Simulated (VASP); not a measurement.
# Al on the Si site in a supercell of Si, part 2 of 2

How easily does Al on the Si site form in Si? The host is relaxed first, then a supercell is run with and without the defect.

VASP 6.6.1, plane waves and PAW; the level of theory is named at each step.

So far. Step 6 (The defect cell, spin collinear, charge 0): Levels at the Fermi energy are partly filled: the carrier is shared among close levels or spread over a band.

### Step 7. The defect cell, charge -1

This step: PBEsol; plane waves and PAW (Al, Si) (VASP 6.6.1).

This cell carries charge -1, set by NELECT and balanced by a uniform background.

Contents of INCAR:

```
SYSTEM = AlSi63
PREC = Normal
ENCUT = 300
EDIFF = 1E-05
NELM = 120
ISMEAR = 0
SIGMA = 0.05
LREAL = Auto
ALGO = Fast
GGA = PS
NELECT = 256
LORBIT = 11
LWAVE = True
LCHARG = .FALSE.
KPAR = 4
NCORE = 2
IBRION = 2
NSW = 50
ISIF = 2
EDIFFG = -0.03
POTIM = 0.4
MAXMIX = 40
ISYM = 0
```

Contents of POSCAR:

```
AlSi63
1.0
   10.8774530944      0.0000000000      0.0000000000
    0.0000000000     10.8774530944      0.0000000000
    0.0000000000      0.0000000000     10.8774530944
Al Si
1 63
Direct
    0.5009531200      0.0022660200      0.0009113400
    0.7500000000      0.2500000000      0.0000000000
    0.7500000000      0.0000000000      0.2500000000
    0.0000000000      0.0000000000      0.0000000000
    0.2500000000      0.2500000000      0.0000000000
    0.5000000000      0.5000000000      0.0000000000
    0.7500000000      0.7500000000      0.0000000000
    0.2500000000      0.0000000000      0.2500000000
    0.5000000000      0.2500000000      0.2500000000
    0.7500000000      0.5000000000      0.2500000000
    0.5000000000      0.0000000000      0.5000000000
    0.7500000000      0.2500000000      0.5000000000
    0.7500000000      0.0000000000      0.7500000000
    0.0000000000      0.5000000000      0.0000000000
    0.2500000000      0.7500000000      0.0000000000
    0.0000000000      0.2500000000      0.2500000000
    0.2500000000      0.5000000000      0.2500000000
    0.5000000000      0.7500000000      0.2500000000
    0.0000000000      0.0000000000      0.5000000000
    0.2500000000      0.2500000000      0.5000000000
    0.5000000000      0.5000000000      0.5000000000
    0.7500000000      0.7500000000      0.5000000000
    0.2500000000      0.0000000000      0.7500000000
    0.5000000000      0.2500000000      0.7500000000
    0.7500000000      0.5000000000      0.7500000000
    0.0000000000      0.7500000000      0.2500000000
    0.0000000000      0.5000000000      0.5000000000
    0.2500000000      0.7500000000      0.5000000000
    0.0000000000      0.2500000000      0.7500000000
    0.2500000000      0.5000000000      0.7500000000
    0.5000000000      0.7500000000      0.7500000000
    0.0000000000      0.7500000000      0.7500000000
    0.6246175900      0.1250910100      0.1210688900
    0.8750000000      0.3750000000      0.1250000000
    0.8750000000      0.1250000000      0.3750000000
    0.1250000000      0.1250000000      0.1250000000
    0.3750000000      0.3750000000      0.1250000000
    0.6250000000      0.6250000000      0.1250000000
    0.8750000000      0.8750000000      0.1250000000
    0.3750000000      0.1250000000      0.3750000000
    0.6250000000      0.3750000000      0.3750000000
    0.8750000000      0.6250000000      0.3750000000
    0.6250000000      0.1250000000      0.6250000000
    0.8750000000      0.3750000000      0.6250000000
    0.8750000000      0.1250000000      0.8750000000
    0.1250000000      0.6250000000      0.1250000000
    0.3750179700      0.8719003800      0.1219858000
    0.1250000000      0.3750000000      0.3750000000
    0.3750000000      0.6250000000      0.3750000000
    0.6250000000      0.8750000000      0.3750000000
    0.1250000000      0.1250000000      0.6250000000
    0.3750000000      0.3750000000      0.6250000000
    0.6250000000      0.6250000000      0.6250000000
    0.8750000000      0.8750000000      0.6250000000
    0.3732642400      0.1256385100      0.8769310200
    0.6250000000      0.3750000000      0.8750000000
    0.8750000000      0.6250000000      0.8750000000
    0.1250000000      0.8750000000      0.3750000000
    0.1250000000      0.6250000000      0.6250000000
    0.3750000000      0.8750000000      0.6250000000
    0.1250000000      0.3750000000      0.8750000000
    0.3750000000      0.6250000000      0.8750000000
    0.6228497600      0.8752398900      0.8707120500
    0.1250000000      0.8750000000      0.8750000000
```

Contents of KPOINTS:

```
Automatic mesh
0
Gamma
2 2 2
0 0 0
```

The projector-augmented-wave data sets are Al and Si (PBE family, release 64).

Run with:

```console
$ mpirun -np 8 vasp_std
```

Run time: 17 min. Hardware: 8 MPI ranks of AMD EPYC 7R43, shared host; peak memory 3.2 GiB; 2.3 h of CPU time.

Step by step:

| step | energy less that of the first step (eV) | largest force (eV/Å) |
| --- | --- | --- |
| 1 | 0.0000 | 1.3861 |
| 2 | -0.1312 | 0.3664 |
| 3 | -0.1418 | 0.2849 |
| 4 | -0.1570 | 0.1052 |
| 5 | -0.1600 | 0.0997 |
| 6 | -0.1629 | 0.0398 |
| 7 | -0.1637 | 0.0448 |
| 8 | -0.1647 | 0.0225 |

The atoms that moved most (Å):

| atom | dx | dy | dz | length |
| --- | --- | --- | --- | --- |
| Si33 | 0.036 | 0.031 | 0.068 | 0.083 |
| Si47 | -0.029 | -0.001 | 0.057 | 0.064 |
| Si63 | 0.050 | -0.032 | 0.008 | 0.059 |
| Si55 | -0.017 | 0.026 | -0.049 | 0.058 |
| Al1 | -0.011 | -0.024 | -0.014 | 0.030 |
| Si31 | 0.010 | -0.011 | -0.013 | 0.019 |
| Si5 | -0.012 | 0.011 | -0.011 | 0.019 |
| Si13 | 0.008 | -0.012 | -0.011 | 0.019 |

Numbers from this step:

| Property | Result |
| --- | --- |
| electronic cycles | 57 |
| electrons | 256 |
| free energy (TOTEN) | -359.1566 eV |
| Fermi energy | 6.037 eV |

The run ended after 8 ionic steps, 0.165 eV below its first step, once the forces on the free atoms met EDIFFG = -0.03.

The 4 first neighbours (Si) lie 2.36 Å from the site in the perfect crystal and 2.41 Å on average from the atom on it after the relaxation (+2.3 %).

### Step 8. Putting the energies together

This step: point defect, PBEsol; plane waves and PAW (VASP 6.6.1).

No new run; the numbers come from the runs before.

This step gave:

```yaml
formation_energy_of_the_neutral_defect: 0.9649 eV
gap_of_the_perfect_supercell_on_its_mesh: 0.5103 eV
dielectric_constant_in_the_correction: 15.49
```

Formation energies (Si from its element, Al from its element), with the Fermi level at the valence top and at the conduction bottom (gap 0.51 eV):

| charge | at valence top (eV) | at conduction bottom (eV) | correction included (eV) |
| --- | --- | --- | --- |
| 0 | 0.96 | 0.96 | 0.00 |
| −1 | 1.07 | 0.56 | 0.08 |

```csv
Fermi level (eV),lowest formation energy (eV)
0.00,0.96
0.05,0.96
0.09,0.96
0.14,0.93
0.19,0.89
0.23,0.84
0.28,0.79
0.32,0.75
0.37,0.70
0.42,0.65
0.46,0.61
0.51,0.56
```

The formation energy is the energy of the relaxed defect cell less that of the perfect cell, with each removed atom booked to its reference and each added atom taken from it. For charge q, q times the Fermi level (the perfect cell's valence-band top plus E_F) and an image-charge term are added.

References, in eV an atom: Al -4.096 (crystal Fm-3m) and Si -5.743 (the host). They were run at the supercell's cutoff and functional, without U, and count both elements from their own phases.

By charge state:

| charge | formation energy, Fermi level at the valence-band top (eV) | of which image charge (eV) | shift of the far core potentials (eV) | moment (μB) | largest move from the displaced start (Å) |
| --- | --- | --- | --- | --- | --- |
| -1 | 1.071 | 0.083 | -0.051 | no spin | 0.08 |
| 0 | 0.965 | 0.000 | -0.066 | 0.00 | 0.10 |

The image-charge term is the point-charge Madelung energy over a dielectric constant of 15.49 (electrons and ions), scaled by 1 − (1 − 1/ε)/3. The potential shift aligns the single-particle levels and is not added to the energies; levels within 0.4 eV of an edge, or in cells whose shift exceeds 0.2 eV, are left out, since at this cell size they may be band states; some may be the defect's own.

Levels between neighbouring charges run, above the valence-band top: (0/-1) at 0.11 eV. The gap of the perfect cell on its mesh is 0.51 eV; a level outside it means that one of its two charges is never the lower one for a Fermi level in the gap.

### Step 9. Summary of results

- formation energy at charge -1: 1.071 eV
- formation energy at charge 0: 0.965 eV
- gap of the perfect supercell, on its mesh: 0.510 eV

**Reading.** Al on the Si site costs 1.07 eV at charge -1 and 0.96 eV at charge 0 with the Fermi level at the valence-band top, with every exchanged atom at the energy of its element. At charge 0: The 4 first neighbours (Si) lie 2.36 Å from the site in the perfect crystal and 2.42 Å on average from the atom on it after the relaxation (+2.6 %). At charge -1: The 4 first neighbours (Si) lie 2.36 Å from the site in the perfect crystal and 2.41 Å on average from the atom on it after the relaxation (+2.3 %). With the Fermi level at the valence-band top the lowest of the charge states run is 0, and at the conduction-band bottom -1. Semilocal functionals make the gap too small, so transition levels near the band edges are uncertain. At charge 0 the unpaired carrier holds well under 1 μB and is spread over several levels, so that state is not a localised one at this level and the charge correction does not strictly apply between it and its neighbours. The supercell of 64 atoms is small, so interactions between images remain.

Comparison with the measured values:

```
                         quantity  measured           PBEsol
           lattice constant a (Å)     5.431   5.439 (+0.1 %)
band gap (gap on the k-mesh) (eV)      1.12  0.46 (-0.66 eV)
```

Measured values from pmc:9142567 (2022) and pmc:6179974 (2018).

Verdict: The lattice constant a is off by +0.1 %: good agreement. The band gap is off by -0.66 eV. Local and semilocal functionals usually give gaps below the measured ones. The computed gap is read on a k-mesh, which can miss the band edges. An optical gap can lie under the band gap by the exciton's binding. Zero-point and thermal motion shift the measured gap. The grades are ours: good and fair within 0.7 and 1.5 % for the lattice constant a. For lattice constants the calculation has a static lattice, without zero-point motion or thermal expansion.

[Lines on the potential files, build, host, timing and source positions are cut from VASP's logs without a mark.]

[Logs are printed without paths, hosts, clocks, repeated set-up lines and the standing remarks that a program may print on its own settings, such as how far it seeks lower states.]

[Hosts, paths, dates, database ids (printed as entryN), source tags and the programs' standing remarks are cut or masked in the printed files.]

[In band tables of VASP the shares of atoms and orbitals are scaled to a sum of 1 inside the atoms' spheres.]

[Runs that stopped without an error message from VASP are left out.]
